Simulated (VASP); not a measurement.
# Sr6Ti5CoO18 (a cell with a defect) in VASP: a series of runs

Runs on Sr6Ti5CoO18 (a cell with a defect). Level: PBEsol+U. Tasks: relaxation of the atoms, single point.

All numbers are computed with VASP 6.6.1; they aren't measurements. Logs are shortened: lines on timing, memory, paths and dates and some standing lists are left out, and cuts for length are marked.

### Step 1. The crystal as given

The cell holds a defect, 30 atoms: a = 11.710 Å, b = 5.520 Å, c = 7.807 Å, α = 90.00°, β = 90.00°, γ = 45.00°.

### Step 2. Relaxation of the atoms, PBEsol+U, collinear spin, ferromagnetic start (atoms moved at random, drawn with an rms of 0.05 Å)

INCAR

```
PREC = Accurate ; ENCUT = 450
EDIFF = 1E-5 ; ISMEAR = 0
SIGMA = 0.03 ; LREAL = Auto
LASPH = True ; NELM = 120
ALGO = Normal ; ISIF = 2
LWAVE = False ; LCHARG = False
ISPIN = 2 ; MAGMOM = 1 0 0 0 0 0 0 0 0 0 0 0 0 0 0 0 0 0 0 0 0 0 0 0 0 0 0 0 0 0
LORBIT = 11 ; NUPDOWN = 1
LMAXMIX = 4 ; LDAU = True
LDAUTYPE = 2 ; LDAUL = 2 -1 -1 -1
LDAUU = 4 0 0 0 ; LDAUJ = 0 0 0 0
LDAUPRINT = 1 ; GGA = PS
IBRION = 2 ; NSW = 60
EDIFFG = -0.03 ; ISYM = 0
KPAR = 4
```

KPOINTS

```
Automatic mesh
0
Gamma
  2 4 2
```

POSCAR

```
Sr6Ti5CoO18
1.0
   11.7100917069      0.0000000000      0.0000000000
    3.9033639023      3.9033639023      0.0000000000
    0.0000000000      0.0000000000      7.8067278046
Co Sr Ti O
1 6 5 18
Direct
   -0.0021320000     -0.0022690000      0.0010460000
   -0.0040860000      0.5094950000      0.2420970000
    0.0046500000      0.4920000000      0.7480910000
    0.3359400000      0.4947780000      0.2480480000
    0.3387000000      0.4840110000      0.7535670000
    0.6641370000      0.5064060000      0.2459070000
    0.6688220000      0.5026210000      0.7557750000
    0.0044080000     -0.0069470000      0.5017270000
    0.3369870000     -0.0126130000     -0.0063790000
    0.3352610000     -0.0094580000      0.4957320000
    0.6624310000      0.0021190000     -0.0009010000
    0.6668410000     -0.0072240000      0.4998130000
    0.0050930000     -0.0094600000      0.2575910000
   -0.0001470000     -0.0000970000      0.7541320000
    0.3277740000      0.0076380000      0.2480630000
    0.3365450000      0.0038630000      0.7427320000
    0.6694560000     -0.0000290000      0.2533280000
    0.6686480000      0.0000630000      0.7477550000
    0.1622520000      0.0092550000      0.0033180000
    0.1646480000      0.0024260000      0.5029050000
    0.4977630000      0.0031510000     -0.0013520000
    0.4925860000      0.0082340000      0.5074710000
    0.8304210000      0.0160960000      0.0040070000
    0.8373240000     -0.0006170000      0.4943090000
    0.8379030000      0.4888250000     -0.0013760000
    0.8304740000      0.5085040000      0.5030370000
    0.1671710000      0.4968890000      0.0030150000
    0.1732430000      0.4976440000      0.5050880000
    0.5019250000      0.4894890000     -0.0060460000
    0.5079790000      0.4874380000      0.5048620000
```

Potentials or basis: VASP PAW PBE potentials, release 64 (Co, Sr_sv, Ti_sv, O).

Launch:

```console
$ cat potpaw_PBE.64/Co/POTCAR potpaw_PBE.64/Sr_sv/POTCAR potpaw_PBE.64/Ti_sv/POTCAR potpaw_PBE.64/O/POTCAR > POTCAR
$ mpirun -np 8 vasp_std > vasp.out
```

OUTCAR:

```text
PREC = Accurate
   ENCUT = 450
   EDIFF = 1E-5
   ISMEAR = 0
   LREAL = Auto
   LASPH = True
   NELM = 120
   ISIF = 2
   ISPIN = 2
   LORBIT = 11
   NUPDOWN = 1
   GGA = PS
   IBRION = 2
   NSW = 60
   EDIFFG = -0.03
   ISYM = 0

 ion  position               nearest neighbor table
   1  0.998  0.998  0.001-  23 1.89  25 1.92  14 1.93  27 1.96  19 1.97  13 2.00   2 3.30   7 3.33
                             6 3.36   3 3.37   2 3.38   4 3.40   3 3.41   5 3.42
   2  0.996  0.509  0.242-  19 2.70  27 2.70  17 2.70  25 2.71  23 2.71  13 2.74  24 2.75  15 2.75
                            13 2.79  26 2.81  20 2.84  28 2.89   1 3.30  11 3.35   1 3.38  12 3.39
   3  0.005  0.492  0.748-  20 2.71  19 2.74  16 2.75  26 2.75  28 2.75  14 2.76  14 2.76  27 2.77
                            25 2.77  18 2.78  24 2.80  23 2.86   9 3.35   8 3.36   8 3.37  10 3.37
   4  0.336  0.495  0.248-  21 2.73  13 2.74  27 2.74  15 2.76  28 2.76  17 2.76  29 2.76  15 2.76
                            19 2.77  22 2.78  20 2.81  30 2.82  11 3.33  10 3.35  12 3.37   9 3.37
   5  0.339  0.484  0.754-  16 2.67  22 2.67  21 2.68  29 2.69  28 2.70  18 2.73  27 2.76  30 2.78
                            14 2.81  20 2.82  19 2.83  16 2.85  11 3.30   9 3.33   9 3.34  12 3.36
   6  0.664  0.506  0.246-  23 2.69  21 2.74  17 2.75  25 2.76  17 2.77  24 2.77  30 2.78  29 2.78
                            15 2.79  26 2.80  13 2.82  22 2.83  11 3.34   9 3.35  10 3.35  12 3.36
   7  0.669  0.503  0.756-  25 2.70  23 2.71  21 2.72  29 2.74  14 2.74  18 2.75  26 2.75  16 2.75
                            30 2.76  22 2.77  18 2.78  24 2.83  11 3.31   9 3.32   1 3.33  12 3.35
   8  0.004  0.993  0.502-  13 1.91  20 1.91  24 1.93  28 1.93  14 1.97  26 2.01   3 3.36   3 3.37
                             4 3.38   5 3.40   2 3.41   7 3.41   2 3.44   6 3.45
   9  0.337  0.987  0.994-  29 1.94  21 1.95  16 1.96  19 1.96  15 1.99  27 1.99   7 3.32   5 3.33
[... 11 lines left out ...]
  17  0.669  1.000  0.253-  12 1.93  11 1.99   2 2.70   6 2.75   4 2.76   6 2.77
  18  0.669  0.000  0.748-  12 1.94  11 1.96   5 2.73   7 2.75   7 2.78   3 2.78
[... 10 lines left out ...]
  29  0.502  0.489  0.994-  11 1.90   9 1.94   5 2.69   7 2.74   4 2.76   6 2.78
  30  0.508  0.487  0.505-  12 1.93  10 1.97   7 2.76   6 2.78   5 2.78   4 2.82

IMPORTANT INFORMATION: All symmetrisations will be switched off!
NOSYMM: (Re-)initialisation of all symmetry stuff for point group C_1.

----------------------------------------------------------------------------------------

                                     Primitive cell

  volume of cell :     356.8358

  direct lattice vectors                    reciprocal lattice vectors
    11.710091707  0.000000000  0.000000000     0.085396428 -0.085396428  0.000000000
     3.903363902  3.903363902  0.000000000     0.000000000  0.256189283  0.000000000
     0.000000000  0.000000000  7.806727805     0.000000000  0.000000000  0.128094642

  length of vectors
    11.710091707  5.520190170  7.806727805     0.120768786  0.256189283  0.128094642

  position of ions in fractional coordinates (direct lattice)
     0.997868000  0.997731000  0.001046000
     0.995914000  0.509495000  0.242097000
     0.004650000  0.492000000  0.748091000
     0.335940000  0.494778000  0.248048000
     0.338700000  0.484011000  0.753567000
     0.664137000  0.506406000  0.245907000
[... 22 lines left out ...]
     0.501925000  0.489489000  0.993954000
     0.507979000  0.487438000  0.504862000

  ion indices of the primitive-cell ions
   primitive index   ion index
                 1           1
                 2           2
                 3           3
                 4           4
                 5           5
                 6           6
[... 22 lines left out ...]
                29          29
                30          30

----------------------------------------------------------------------------------------

 KPOINTS: Automatic mesh

Automatic generation of k-mesh.
 Grid dimensions read from file:
 generate k-points for:    2    4    2

 Generating k-lattice:

  Cartesian coordinates                     Fractional coordinates (reciprocal lattice)
     0.042698214 -0.042698214  0.000000000     0.500000000  0.000000000  0.000000000
     0.000000000  0.064047321  0.000000000     0.000000000  0.250000000  0.000000000
[... 117 lines left out ...]
  ext. energy  EPLUGINS =         0.00000000
  ---------------------------------------------------
  free energy    TOTEN  =      -240.63467132 eV

  energy without entropy =     -240.63466956  energy(sigma->0) =     -240.63467044

------------------------ aborting loop because EDIFF is reached ----------------------------------------

  FORCE on cell =-STRESS in cart. coord.  units (eV):
  Direction    XX          YY          ZZ          XY          YZ          ZX
  --------------------------------------------------------------------------------------
  -------------------------------------------------------------------------------------
  Total      -12.1485308    -11.9350899    -11.5108600      0.1446722      0.1144318      0.0992269
  in kB      -54.5463842    -53.5880437    -51.6832696      0.6495721      0.5137938      0.4455245
  external PRESSURE =     -53.2725658 kB  Pullay stress =       0.0000000 kB
[... 173 lines left out ...]
  FREE ENERGIE OF THE ION-ELECTRON SYSTEM (eV)
  ---------------------------------------------------
  free  energy   TOTEN  =      -241.1452412419 eV

  energy  without entropy=     -241.1452412419  energy(sigma->0) =     -241.14524124

[... ionic steps 4 to 21 ...]

--------------------------------------- Ionic step       22  -------------------------------------------

 number of electron     236.9999974 magnetization       1.0000001

------------------------ aborting loop because EDIFF is reached ----------------------------------------
[... 117 lines left out ...]
  FREE ENERGIE OF THE ION-ELECTRON SYSTEM (eV)
  ---------------------------------------------------
  free  energy   TOTEN  =      -241.2820472198 eV

  energy  without entropy=     -241.2820472198  energy(sigma->0) =     -241.28204722

atom =   1  type =  1  l = 2

 onsite density matrix

spin component  1

  0.9826 -0.0018  0.0154  0.0019  0.0000
 -0.0018  0.9819  0.0087 -0.0018 -0.0160
  0.0154  0.0087  0.5700 -0.0075 -0.0017
  0.0019 -0.0018 -0.0075  0.9830 -0.0124
  0.0000 -0.0160 -0.0017 -0.0124  0.5816

spin component  2

  0.7286  0.2340  0.0708 -0.2608 -0.0013
  0.2340  0.7331  0.0332  0.2602 -0.0560
  0.0708  0.0332  0.4593 -0.0317 -0.0036
 -0.2608  0.2602 -0.0317  0.6796 -0.0508
 -0.0013 -0.0560 -0.0036 -0.0508  0.4626

 occupancies and eigenvectors

  o =  0.2086  v =  0.0000  0.0000  0.0000  0.0000  0.0000 -0.5595  0.5544  0.0067 -0.6161 -0.0036      0.0000  0.0000  0.0000  0.0000  0.0000  0.0000  0.0000  0.0000  0.0000  0.0000
  o =  0.4445  v =  0.0000  0.0000  0.0000  0.0000  0.0000  0.1195  0.0223 -0.9139 -0.0962 -0.3752      0.0000  0.0000  0.0000  0.0000  0.0000  0.0000  0.0000  0.0000  0.0000  0.0000
  o =  0.4527  v =  0.0000  0.0000  0.0000  0.0000  0.0000 -0.0491 -0.1286  0.3728 -0.0617 -0.9156      0.0000  0.0000  0.0000  0.0000  0.0000  0.0000  0.0000  0.0000  0.0000  0.0000
  o =  0.5689  v =  0.0369  0.0158 -0.9901 -0.0221 -0.1324  0.0000  0.0000  0.0000  0.0000  0.0000      0.0000  0.0000  0.0000  0.0000  0.0000  0.0000  0.0000  0.0000  0.0000  0.0000
  o =  0.5808  v = -0.0051 -0.0424  0.1321 -0.0281 -0.9899  0.0000  0.0000  0.0000  0.0000  0.0000      0.0000  0.0000  0.0000  0.0000  0.0000  0.0000  0.0000  0.0000  0.0000  0.0000
  o =  0.9785  v =  0.0000  0.0000  0.0000  0.0000  0.0000  0.8166  0.4200  0.1604 -0.3618 -0.0131      0.0000  0.0000  0.0000  0.0000  0.0000  0.0000  0.0000  0.0000  0.0000  0.0000
  o =  0.9790  v =  0.0000  0.0000  0.0000  0.0000  0.0000 -0.0591  0.7065 -0.0039  0.6903 -0.1443      0.0000  0.0000  0.0000  0.0000  0.0000  0.0000  0.0000  0.0000  0.0000  0.0000
  o =  0.9814  v =  0.6254  0.7778  0.0392  0.0364 -0.0323  0.0000  0.0000  0.0000  0.0000  0.0000      0.0000  0.0000  0.0000  0.0000  0.0000  0.0000  0.0000  0.0000  0.0000  0.0000
  o =  0.9817  v =  0.5096 -0.3732  0.0251 -0.7739  0.0387  0.0000  0.0000  0.0000  0.0000  0.0000      0.0000  0.0000  0.0000  0.0000  0.0000  0.0000  0.0000  0.0000  0.0000  0.0000
  o =  0.9862  v =  0.5897 -0.5036 -0.0002  0.6313  0.0006  0.0000  0.0000  0.0000  0.0000  0.0000      0.0000  0.0000  0.0000  0.0000  0.0000  0.0000  0.0000  0.0000  0.0000  0.0000

--------------------------------------- Ionic step       24  -------------------------------------------

 number of electron     236.9999974 magnetization       1.0000001

 Free energy of the ion-electron system (eV)
  ---------------------------------------------------
  ext. energy  EPLUGINS =         0.00000000
  ---------------------------------------------------
  free energy    TOTEN  =      -241.28252886 eV

  energy without entropy =     -241.28252886  energy(sigma->0) =     -241.28252886

 E-fermi :   4.0541     XC(G=0): -11.5269

 val. band max:        3.9150590290   @ k =   0.5000   0.0000   0.0000
 cond. band min:       4.6527138595   @ k =   0.0000   0.5000   0.0000
 fundamental gap:      0.7376548305
 Fermi energy:         4.0540613025

 spin component 1

 k-point     1 :       0.0000    0.0000    0.0000
  band No.  band energies     occupation
      1     -52.4841      1.00000
      2     -52.4793      1.00000
      3     -52.3865      1.00000
      4     -52.2758      1.00000
      5     -52.2734      1.00000
      6     -28.9071      1.00000
[... 1585 lines left out ...]
    129       7.3539      0.00000
    130       7.3742      0.00000
 Fermi energy:         4.0540613025

 spin component 2

 k-point     1 :       0.0000    0.0000    0.0000
  band No.  band energies     occupation
      1     -52.4879      1.00000
      2     -52.4833      1.00000
      3     -52.3932      1.00000
      4     -52.2750      1.00000
      5     -52.2727      1.00000
      6     -28.9121      1.00000
[... 1585 lines left out ...]
    129       7.3568      0.00000
    130       7.3784      0.00000
 [bands above 130 left out]

------------------------ aborting loop because EDIFF is reached ----------------------------------------

  FORCE on cell =-STRESS in cart. coord.  units (eV):
  Direction    XX          YY          ZZ          XY          YZ          ZX
  --------------------------------------------------------------------------------------
  -------------------------------------------------------------------------------------
  Total      -12.0728333    -12.4397333    -13.0232404      0.3173160      0.0849173      0.1222022
  in kB      -54.2065054    -55.8538709    -58.4737927      1.4247351      0.3812751      0.5486827
  external PRESSURE =     -56.1780563 kB  Pullay stress =       0.0000000 kB
[... 45 lines left out ...]
  FREE ENERGIE OF THE ION-ELECTRON SYSTEM (eV)
  ---------------------------------------------------
  free  energy   TOTEN  =      -241.2825288613 eV

  energy  without entropy=     -241.2825288613  energy(sigma->0) =     -241.28252886

 reached required accuracy - stopping structural energy minimisation

 total charge

# of ion       s       p       d       tot
------------------------------------------
    1        0.436   0.715   7.128   8.279
    2        1.997   5.758   0.206   7.961
    3        1.997   5.758   0.205   7.961
    4        1.997   5.758   0.205   7.960
    5        1.997   5.758   0.207   7.961
    6        1.997   5.758   0.206   7.961
[... 22 lines left out ...]
   29        1.569   3.462   0.000   5.030
   30        1.571   3.470   0.000   5.040
--------------------------------------------------
tot         51.794 129.036  17.260 198.090

 magnetization (x)

# of ion       s       p       d       tot
------------------------------------------
    1        0.005   0.007   1.036   1.049
    2        0.000   0.000   0.001   0.001
    3        0.000   0.000   0.001   0.002
    4        0.000   0.000   0.001   0.001
    5        0.000   0.001   0.000   0.001
    6        0.000   0.000   0.000   0.001
[... 22 lines left out ...]
   29       -0.000  -0.008   0.000  -0.008
   30        0.000   0.001   0.000   0.001
--------------------------------------------------
tot          0.002  -0.057   1.030   0.975
```

Wall time 57 min (8 MPI ranks of AMD EPYC 9R45 (Zen 5), shared host); peak memory 0.66 GiB.

What came out:

| Item | Value |
| --- | --- |
| Free energy | -241.2825 eV |
| Energy gained by relaxing | 21.6 meV/atom |
| Ionic steps | 24 |
| Largest force after relaxing | 0.025 eV/Å |
| Net moment | 1.00 μB per cell |
| Site moments | Co +1.05; Sr +0.00; Ti -0.01, +0.00; O -0.01, +0.00, -0.00 μB |
| Valence electrons inside the program's atomic spheres | Co 8.28; Sr 7.96; Ti 10.31, 10.30, 10.34; O 5.00, 4.99, 5.04, 5.03 |

Forces in eV/Å, atoms in the order of the input:
```
Co   0.002  0.010  0.011
Sr   0.006  0.007 -0.007
Sr   0.001  0.001 -0.007
Sr  -0.015 -0.010 -0.003
Sr   0.004 -0.022 -0.003
Sr   0.004  0.003  0.010
Sr  -0.006 -0.012  0.006
Ti   0.002 -0.012  0.004
Ti  -0.017  0.006  0.007
Ti   0.019 -0.004 -0.006
Ti  -0.003 -0.002  0.008
Ti   0.024  0.007  0.000
O    0.002  0.001  0.004
O   -0.007  0.007 -0.014
O    0.004 -0.003  0.006
O    0.001 -0.010 -0.002
O    0.001  0.001  0.004
O   -0.013  0.007 -0.014
O    0.008  0.000  0.003
O    0.009 -0.002 -0.005
O   -0.002 -0.003 -0.010
O    0.011  0.000 -0.001
O   -0.015  0.008  0.002
O   -0.009  0.006  0.005
O   -0.005  0.019  0.002
O   -0.002  0.000 -0.004
O    0.001 -0.013  0.004
O    0.004 -0.007 -0.008
O   -0.007  0.008  0.006
O   -0.004  0.007  0.003
```

Step by step:
```tsv
step	energy change (eV)	largest force (eV/Å)	pressure (GPa)
1	0.0000	1.7528	-5.33
2	-0.4947	0.7854	-5.83
3	-0.5106	0.6117	-5.84
4	-0.5952	0.3241	-5.98
5	-0.5957	0.2769	-6.03
6	-0.6181	0.1714	-5.97
7	-0.6190	0.2315	-5.94
8	-0.6303	0.1222	-5.93
9	-0.6308	0.1446	-5.91
10	-0.6377	0.0734	-5.92
11	-0.6385	0.1095	-5.94
12	-0.6414	0.0514	-5.91
13	-0.6415	0.0643	-5.96
14	-0.6428	0.0498	-5.88
15	-0.6429	0.0615	-5.91
16	-0.6439	0.0547	-5.85
17	-0.6442	0.0625	-5.82
18	-0.6451	0.0516	-5.79
19	-0.6456	0.0892	-5.73
20	-0.6465	0.0583	-5.64
21	-0.6467	0.0497	-5.65
22	-0.6472	0.0373	-5.66
23	-0.6474	0.0531	-5.61
24	-0.6479	0.0247	-5.62
```

Final structure:
```xyz
30
Lattice="11.7101 0.0000 0.0000 3.9034 3.9034 0.0000 0.0000 0.0000 7.8067" Properties=species:S:1:pos:R:3 pbc="T T T"
Co    3.9021    3.8908    7.8017
Sr    1.9416    1.9397    1.9089
Sr    1.9462    1.9394    5.8899
Sr    5.8016    1.9469    1.9268
Sr    5.7868    1.9621    5.8749
Sr    9.7549    1.8877    1.9235
Sr    9.7667    1.8815    5.8735
Ti    3.8673    3.8673    3.8771
Ti    7.7601    3.8791    7.8028
Ti    7.7682    3.8588    3.9016
Ti   11.6892    3.8472    7.8007
Ti   11.6637    3.8644    3.9005
O     0.0243    0.0090    1.9187
O     0.0190    0.0015    5.9185
O     3.9172    0.0276    1.9471
O     3.9217    0.0293    5.8710
O     7.8459    0.0053    1.9456
O     7.8533    0.0040    5.8703
O     1.9170    0.0024    0.0066
O     1.9732    0.0156    3.9164
O     5.8804    0.0037    0.0072
O     5.8808    0.0228    3.9095
O    13.7407    3.9012    0.0128
O     9.7896    0.0228    3.9045
O    11.7245    1.9077    0.0014
O    11.7379    1.9632    3.9116
O     3.9108    2.0126    0.0058
O     3.9385    1.9705    3.9093
O     7.8218    1.9656    0.0030
O     7.8421    1.9667    3.9071
```

Eigenvalues of the final occupation matrices:
| site | spin | trace | eigenvalues |
| --- | --- | --- | --- |
| site 1 d | 1 | 4.10 | 0.57 0.58 0.98 0.98 0.99 |
| site 1 d | 2 | 3.06 | 0.21 0.44 0.45 0.98 0.98 |

Caveat: the k mesh is coarse (spacing up to 0.40 Å⁻¹), so the values aren't converged; the cutoff is under 1.25 times the usual one of these potentials, so pressure, stress and relaxed cells hold a basis-set (Pulay) error; the PAW data sets were made with another functional, which shifts forces and pressure a little; the total moment is fixed, so each spin has its own Fermi level. The state reached can hang on the start; a lower one may exist.

(Continued in part 2 of 2.)
